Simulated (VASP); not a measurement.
# Sb2Se3 (Antimonselite) with PBEsol + D3(BJ): from relaxation to properties, part 6 of 7

What structure and properties does PBEsol + D3(BJ) give Sb2Se3 (Antimonselite), and how near are they to the measured ones? The start is a cell from a database of measured crystal structures.

VASP 6.6.1, plane waves and PAW; the level of theory is named at each step.

Still holding for the runs below: Spin-orbit coupling is off here; with elements this heavy it splits and shifts levels by tenths of an eV or more.

So far, gap on the k-mesh (eV): step 3 (relaxing cell and atoms (PBEsol + D3(BJ))) 0.798; step 4 (second relaxation) 0.798; step 7 (density of states (PBEsol + D3(BJ))) 0.663. The relaxed cell has a, b, c = 11.287, 3.935, 11.083 Å (conventional setting).

**8. Optical spectrum (PBEsol + D3(BJ))**

Level of this step: PBEsol with D3(BJ); plane waves and PAW (Sb, Se) (VASP).

LOPTICS sums transitions from filled to empty bands. NBANDS is raised for it.

File INCAR:

```
SYSTEM = Sb2Se3
PREC = Accurate
ENCUT = 400
EDIFF = 1E-06
NELM = 100
ISMEAR = 0
SIGMA = 0.05
LREAL = .FALSE.
ALGO = Normal
GGA = PS
IVDW = 12
NBANDS = 216
LORBIT = 11
LWAVE = .FALSE.
LCHARG = .FALSE.
KPAR = 8
LOPTICS = .TRUE.
NEDOS = 1500
CSHIFT = 0.1
```

File POSCAR:

```
Sb2Se3
1.0
   11.2865728857      0.0000000000      0.0000000000
    0.0000000000      3.9345489666      0.0000000000
    0.0000000000      0.0000000000     11.0825945471
Sb Se
8 12
Direct
    0.0108381039      0.2500000000      0.3285587884
    0.9891618961      0.7500000000      0.6714412116
    0.4891618961      0.7500000000      0.8285587884
    0.5108381039      0.2500000000      0.1714412116
    0.1580206535      0.7500000000      0.0396812602
    0.8419793465      0.2500000000      0.9603187398
    0.3419793465      0.2500000000      0.5396812602
    0.6580206535      0.7500000000      0.4603187398
    0.0575669966      0.2500000000      0.8665282758
    0.9424330034      0.7500000000      0.1334717242
    0.4424330034      0.7500000000      0.3665282758
    0.5575669966      0.2500000000      0.6334717242
    0.1299950235      0.7500000000      0.4452353566
    0.8700049765      0.2500000000      0.5547646434
    0.3700049765      0.2500000000      0.9452353566
    0.6299950235      0.7500000000      0.0547646434
    0.2201244390      0.2500000000      0.2027321866
    0.7798755610      0.7500000000      0.7972678134
    0.2798755610      0.7500000000      0.7027321866
    0.7201244390      0.2500000000      0.2972678134
```

File KPOINTS:

```
Automatic mesh
0
Gamma
3 8 3
0 0 0
```

PAW data sets: Sb and Se (PBE family, release 64).

Started as:

```sh
mpirun -np 8 vasp_std
```

The program printed:

```text
[banner, memory and clock lines left out]
running    8 mpi-ranks, on    1 nodes
 distrk:  each k-point on    1 cores,    8 groups
 distr:  one band on    1 cores,    1 groups

 POSCAR found type information on POSCAR SbSe
 POSCAR found :  2 types and      20 ions
 [... a notice as in an earlier step ...]

 [... a notice as in an earlier step ...]

 [... a notice as in an earlier step ...]

 LDA part: xc-table for (Slater+PW92), standard interpolation
 POSCAR, INCAR and KPOINTS ok, starting setup
 FFT: planning ... GRIDC
 FFT: planning ... GRID_SOFT
 FFT: planning ... GRID
 WAVECAR not read
 entering main loop
       N       E                     dE             d eps       ncg     rms          rms(c)
DAV:   1     0.428542451503E+03    0.42854E+03   -0.29959E+04  8640   0.352E+02
DAV:   2    -0.521085477661E+02   -0.48065E+03   -0.43963E+03 10376   0.911E+01
DAV:   3    -0.892100315671E+02   -0.37101E+02   -0.36207E+02 10352   0.253E+01
DAV:   4    -0.895456543295E+02   -0.33562E+00   -0.33541E+00 10064   0.256E+00
DAV:   5    -0.895482108456E+02   -0.25565E-02   -0.25564E-02 10248   0.237E-01    0.126E+01
DAV:   6    -0.876406055677E+02    0.19076E+01   -0.30039E-01  9872   0.168E+00    0.766E+00
DAV:   7    -0.875761097446E+02    0.64496E-01   -0.61165E-01 10296   0.864E-01    0.267E+00
DAV:   8    -0.875608402816E+02    0.15269E-01   -0.30847E-02  9440   0.306E-01    0.484E-01
DAV:   9    -0.875607791709E+02    0.61111E-04   -0.58287E-03  9608   0.112E-01    0.175E-01
DAV:  10    -0.875609044323E+02   -0.12526E-03   -0.46601E-04  9984   0.297E-02    0.788E-02
DAV:  11    -0.875609698712E+02   -0.65439E-04   -0.92312E-05  9912   0.129E-02    0.175E-02
DAV:  12    -0.875609711457E+02   -0.12744E-05   -0.37883E-06 10160   0.342E-03    0.808E-03
DAV:  13    -0.875609736612E+02   -0.25156E-05   -0.32217E-06  9560   0.230E-03    0.352E-03
DAV:  14    -0.875609743106E+02   -0.64934E-06   -0.24448E-07  7080   0.684E-04
   1 F= -.95486334E+02 E0= -.95486334E+02  d E =-.207385E-12
 optical routines
 imaginary and real dielectric function
 recalculating local potential from charge density
 direction            1
 direction            2
 direction            3
```

Wall time 5 min (8 MPI ranks of AMD EPYC 7R43, shared host); peak memory 12 GiB.

From OUTCAR (step 8):

```text
   k-points           NKPTS =     20   k-points in BZ     NKDIM =     20   number of bands    NBANDS=    216

   NELECT =     112.0000    total number of electrons

 E-fermi :   5.9303

 k-point     1 :       0.0000    0.0000    0.0000
  band No.  band energies     occupation
    ...
     52       5.0440      2.00000
     53       5.1225      2.00000
     54       5.4684      2.00000
     55       5.6198      2.00000
     56       5.6483      2.00000
     57       6.4463      0.00000
     58       6.8777      0.00000
     59       6.9778      0.00000
     60       7.2206      0.00000
     61       7.2953      0.00000
    ...

 Edisp (eV)   -7.92536

  Total      -0.36518     0.08048     0.22859     0.00000     0.00000     0.00000
  in kB      -1.18883     0.26199     0.74417     0.00000     0.00000     0.00000
  external pressure =       -0.06 kB  Pullay stress =        0.00 kB

 POSITION                                       TOTAL-FORCE (eV/Angst)
 -----------------------------------------------------------------------------------
      0.12233      0.98364      3.64128        -0.012012      0.000000      0.004532
     11.16425      2.95091      7.44131         0.012012      0.000000     -0.004532
      5.52096      2.95091      9.18258         0.012012      0.000000      0.004532
      5.76561      0.98364      1.90001        -0.012012      0.000000     -0.004532
      1.78351      2.95091      0.43977         0.001044      0.000000     -0.014316
      9.50306      0.98364     10.64282        -0.001044      0.000000      0.014316
      3.85977      0.98364      5.98107        -0.001044     -0.000000     -0.014316
      7.42680      2.95091      5.10153         0.001044      0.000000      0.014316
      0.64973      0.98364      9.60338         0.008696     -0.000000      0.006623
     10.63684      2.95091      1.47921        -0.008696     -0.000000     -0.006623
      4.99355      2.95091      4.06208        -0.008696     -0.000000      0.006623
      6.29302      0.98364      7.02051         0.008696     -0.000000     -0.006623
      1.46720      2.95091      4.93436         0.003821      0.000000      0.017314
      9.81937      0.98364      6.14823        -0.003821      0.000000     -0.017314
      4.17609      0.98364     10.47566        -0.003821     -0.000000      0.017314
      7.11048      2.95091      0.60693         0.003821      0.000000     -0.017314
      2.48445      0.98364      2.24680        -0.000169     -0.000000     -0.004143
      8.80212      2.95091      8.83580         0.000169     -0.000000      0.004143
      3.15884      2.95091      7.78810         0.000169     -0.000000     -0.004143
      8.12774      0.98364      3.29450        -0.000169     -0.000000      0.004143
 -----------------------------------------------------------------------------------
    total drift:                                0.000000     -0.000000      0.000000

  FREE ENERGIE OF THE ION-ELECTRON SYSTEM (eV)
  ---------------------------------------------------
  free  energy   TOTEN  =       -95.4863343468 eV

  energy  without entropy=      -95.4863343468  energy(sigma->0) =      -95.48633435

 plasma frequency squared (from intraband transitions) (eV^2)
  --------------------------------------------------------------------------------------
       0.000       0.000       0.000
       0.000       0.000       0.000
       0.000       0.000       0.000

[... 10 parts as in an earlier step ...]

[... 6 further parts left out ...]
```

With so small a gap the low-energy part of the spectrum hangs on the few k-points near the gap and is not converged. These are independent-particle spectra without excitons or local fields, and fine structure depends on the mesh and on CSHIFT.

This step gave:

```
bands        : 216
Fermi energy : 5.930 eV
pressure     : -0.006089 GPa
```

Imaginary dielectric function against photon energy; read off at these points:

| photon energy (eV) | xx | yy | zz |
| --- | --- | --- | --- |
| 0.00 | 0 | 0 | 0 |
| 0.50 | 1.49 | 1.15 | 1.71 |
| 1.00 | 7.70 | 10.9 | 18.9 |
| 1.50 | 14.8 | 31.0 | 25.7 |
| 2.00 | 25.8 | 43.1 | 41.4 |
| 2.17 | 25.1 | 50.8 | 45.9 |
| 2.23 | 25.7 | 49.6 | 47.9 |
| 2.50 | 32.4 | 34.2 | 38.2 |
| 3.00 | 25.4 | 23.4 | 26.7 |
| 3.50 | 20.3 | 15.0 | 18.5 |
| 4.00 | 15.3 | 10.6 | 11.2 |
| 4.50 | 10.9 | 7.91 | 7.22 |
| 5.00 | 8.00 | 6.09 | 5.10 |
| 5.50 | 6.19 | 5.07 | 4.07 |
| 6.00 | 4.63 | 4.64 | 3.34 |
| 6.50 | 4.10 | 4.66 | 3.55 |
| 7.00 | 4.09 | 4.32 | 3.68 |
| 7.50 | 4.15 | 3.81 | 3.77 |
| 8.00 | 3.82 | 3.80 | 3.80 |
| 8.50 | 3.78 | 3.69 | 3.62 |
| 9.00 | 3.57 | 3.05 | 3.18 |
| 9.50 | 3.31 | 2.81 | 2.62 |
| 10.00 | 2.41 | 2.24 | 2.47 |
| 10.50 | 1.98 | 1.96 | 1.90 |
| 11.00 | 1.49 | 1.52 | 1.55 |
| 11.50 | 1.26 | 1.35 | 1.33 |
| 12.00 | 0.991 | 1.11 | 1.04 |
| 12.50 | 0.879 | 0.935 | 0.910 |
| 13.00 | 0.736 | 0.810 | 0.795 |
| 13.50 | 0.646 | 0.712 | 0.684 |
| 14.00 | 0.615 | 0.618 | 0.658 |
| 14.50 | 0.559 | 0.578 | 0.550 |
| 15.00 | 0.501 | 0.544 | 0.530 |
| 15.50 | 0.470 | 0.489 | 0.491 |
| 16.00 | 0.441 | 0.470 | 0.483 |
| 16.50 | 0.404 | 0.438 | 0.410 |
| 17.00 | 0.390 | 0.387 | 0.365 |
| 17.50 | 0.311 | 0.358 | 0.304 |
| 18.00 | 0.259 | 0.287 | 0.265 |
| 18.50 | 0.237 | 0.245 | 0.231 |
| 19.00 | 0.218 | 0.222 | 0.217 |
| 19.50 | 0.189 | 0.214 | 0.208 |
| 20.00 | 0.185 | 0.189 | 0.194 |
| 20.50 | 0.177 | 0.188 | 0.179 |
| 21.00 | 0.157 | 0.171 | 0.168 |
| 21.50 | 0.143 | 0.143 | 0.147 |
| 22.00 | 0.113 | 0.121 | 0.117 |
| 22.50 | 0.0968 | 0.0960 | 0.0941 |
| 23.00 | 0.0767 | 0.0798 | 0.0743 |
| 23.50 | 0.0652 | 0.0666 | 0.0643 |
| 24.00 | 0.0496 | 0.0543 | 0.0499 |
| 24.50 | 0.0388 | 0.0410 | 0.0390 |

Table of real dielectric function by photon energy:

| photon energy (eV) | xx | yy | zz |
| --- | --- | --- | --- |
| 0.0 | 25.6 | 30.9 | 34.4 |
| 0.5 | 28.0 | 33.4 | 37.8 |
| 1.0 | 30.9 | 41.2 | 44.7 |
| 1.5 | 28.6 | 38.4 | 32.8 |
| 2.0 | 21.4 | 21.6 | 19.8 |
| 2.5 | 12.8 | -4.73 | -3.51 |
| 3.0 | -0.536 | -7.73 | -8.90 |
| 3.5 | -3.18 | -9.87 | -13.3 |
| 4.0 | -5.11 | -6.42 | -9.75 |
| 4.5 | -6.14 | -5.59 | -7.63 |
| 5.0 | -6.03 | -4.60 | -5.99 |
| 5.5 | -4.96 | -3.67 | -4.64 |
| 6.0 | -3.57 | -2.24 | -2.73 |
| 6.5 | -2.22 | -2.46 | -1.78 |
| 7.0 | -1.67 | -1.83 | -1.52 |
| 7.5 | -1.87 | -1.90 | -1.45 |
| 8.0 | -1.99 | -2.02 | -1.51 |
| 8.5 | -1.90 | -1.95 | -1.94 |
| 9.0 | -2.18 | -2.10 | -2.01 |
| 9.5 | -2.37 | -2.21 | -1.98 |
| 10.0 | -2.39 | -2.11 | -2.02 |
| 10.5 | -2.21 | -1.92 | -1.99 |
| 11.0 | -2.02 | -1.78 | -1.78 |
| 11.5 | -1.78 | -1.51 | -1.63 |
| 12.0 | -1.50 | -1.41 | -1.40 |
| 12.5 | -1.28 | -1.24 | -1.15 |
| 13.0 | -1.09 | -1.04 | -1.02 |
| 13.5 | -0.903 | -0.860 | -0.853 |
| 14.0 | -0.762 | -0.757 | -0.720 |
| 14.5 | -0.632 | -0.601 | -0.624 |
| 15.0 | -0.523 | -0.520 | -0.507 |
| 15.5 | -0.436 | -0.408 | -0.437 |
| 16.0 | -0.368 | -0.347 | -0.351 |
| 16.5 | -0.307 | -0.310 | -0.337 |
| 17.0 | -0.255 | -0.241 | -0.241 |
| 17.5 | -0.217 | -0.208 | -0.194 |
| 18.0 | -0.138 | -0.145 | -0.133 |
| 18.5 | -0.0656 | -0.0720 | -0.0724 |
| 19.0 | -0.00390 | -0.0170 | -0.00306 |
| 19.5 | 0.0362 | 0.0391 | 0.0529 |
| 20.0 | 0.0861 | 0.0828 | 0.0919 |
| 20.5 | 0.122 | 0.136 | 0.120 |
| 21.0 | 0.158 | 0.143 | 0.160 |
| 21.5 | 0.184 | 0.176 | 0.180 |
| 22.0 | 0.213 | 0.209 | 0.209 |
| 22.5 | 0.249 | 0.243 | 0.248 |
| 23.0 | 0.283 | 0.281 | 0.283 |
| 23.5 | 0.315 | 0.312 | 0.320 |
| 24.0 | 0.346 | 0.343 | 0.348 |
| 24.5 | 0.379 | 0.373 | 0.382 |

The mean of ε2 over directions passes 5 % of its top at 0.61 eV, against a least direct gap of 0.73 eV on this mesh; what lies under the gap is the tail of the broadening by CSHIFT.

(Part 6 of 7 ends here.)

[Lines on the potential files, build, host, timing and source positions are cut from VASP's logs without a mark.]

[Logs are printed without paths, hosts, clocks, repeated set-up lines and the standing remarks that a program may print on its own settings, such as how far it seeks lower states.]

[Hosts, paths, dates, database ids (printed as entryN), source tags and the programs' standing remarks are cut or masked in the printed files.]

[A measured line is paired with the nearest computed mode of its activity, which favours agreement.]

[In band tables of VASP the shares of atoms and orbitals are scaled to a sum of 1 inside the atoms' spheres.]
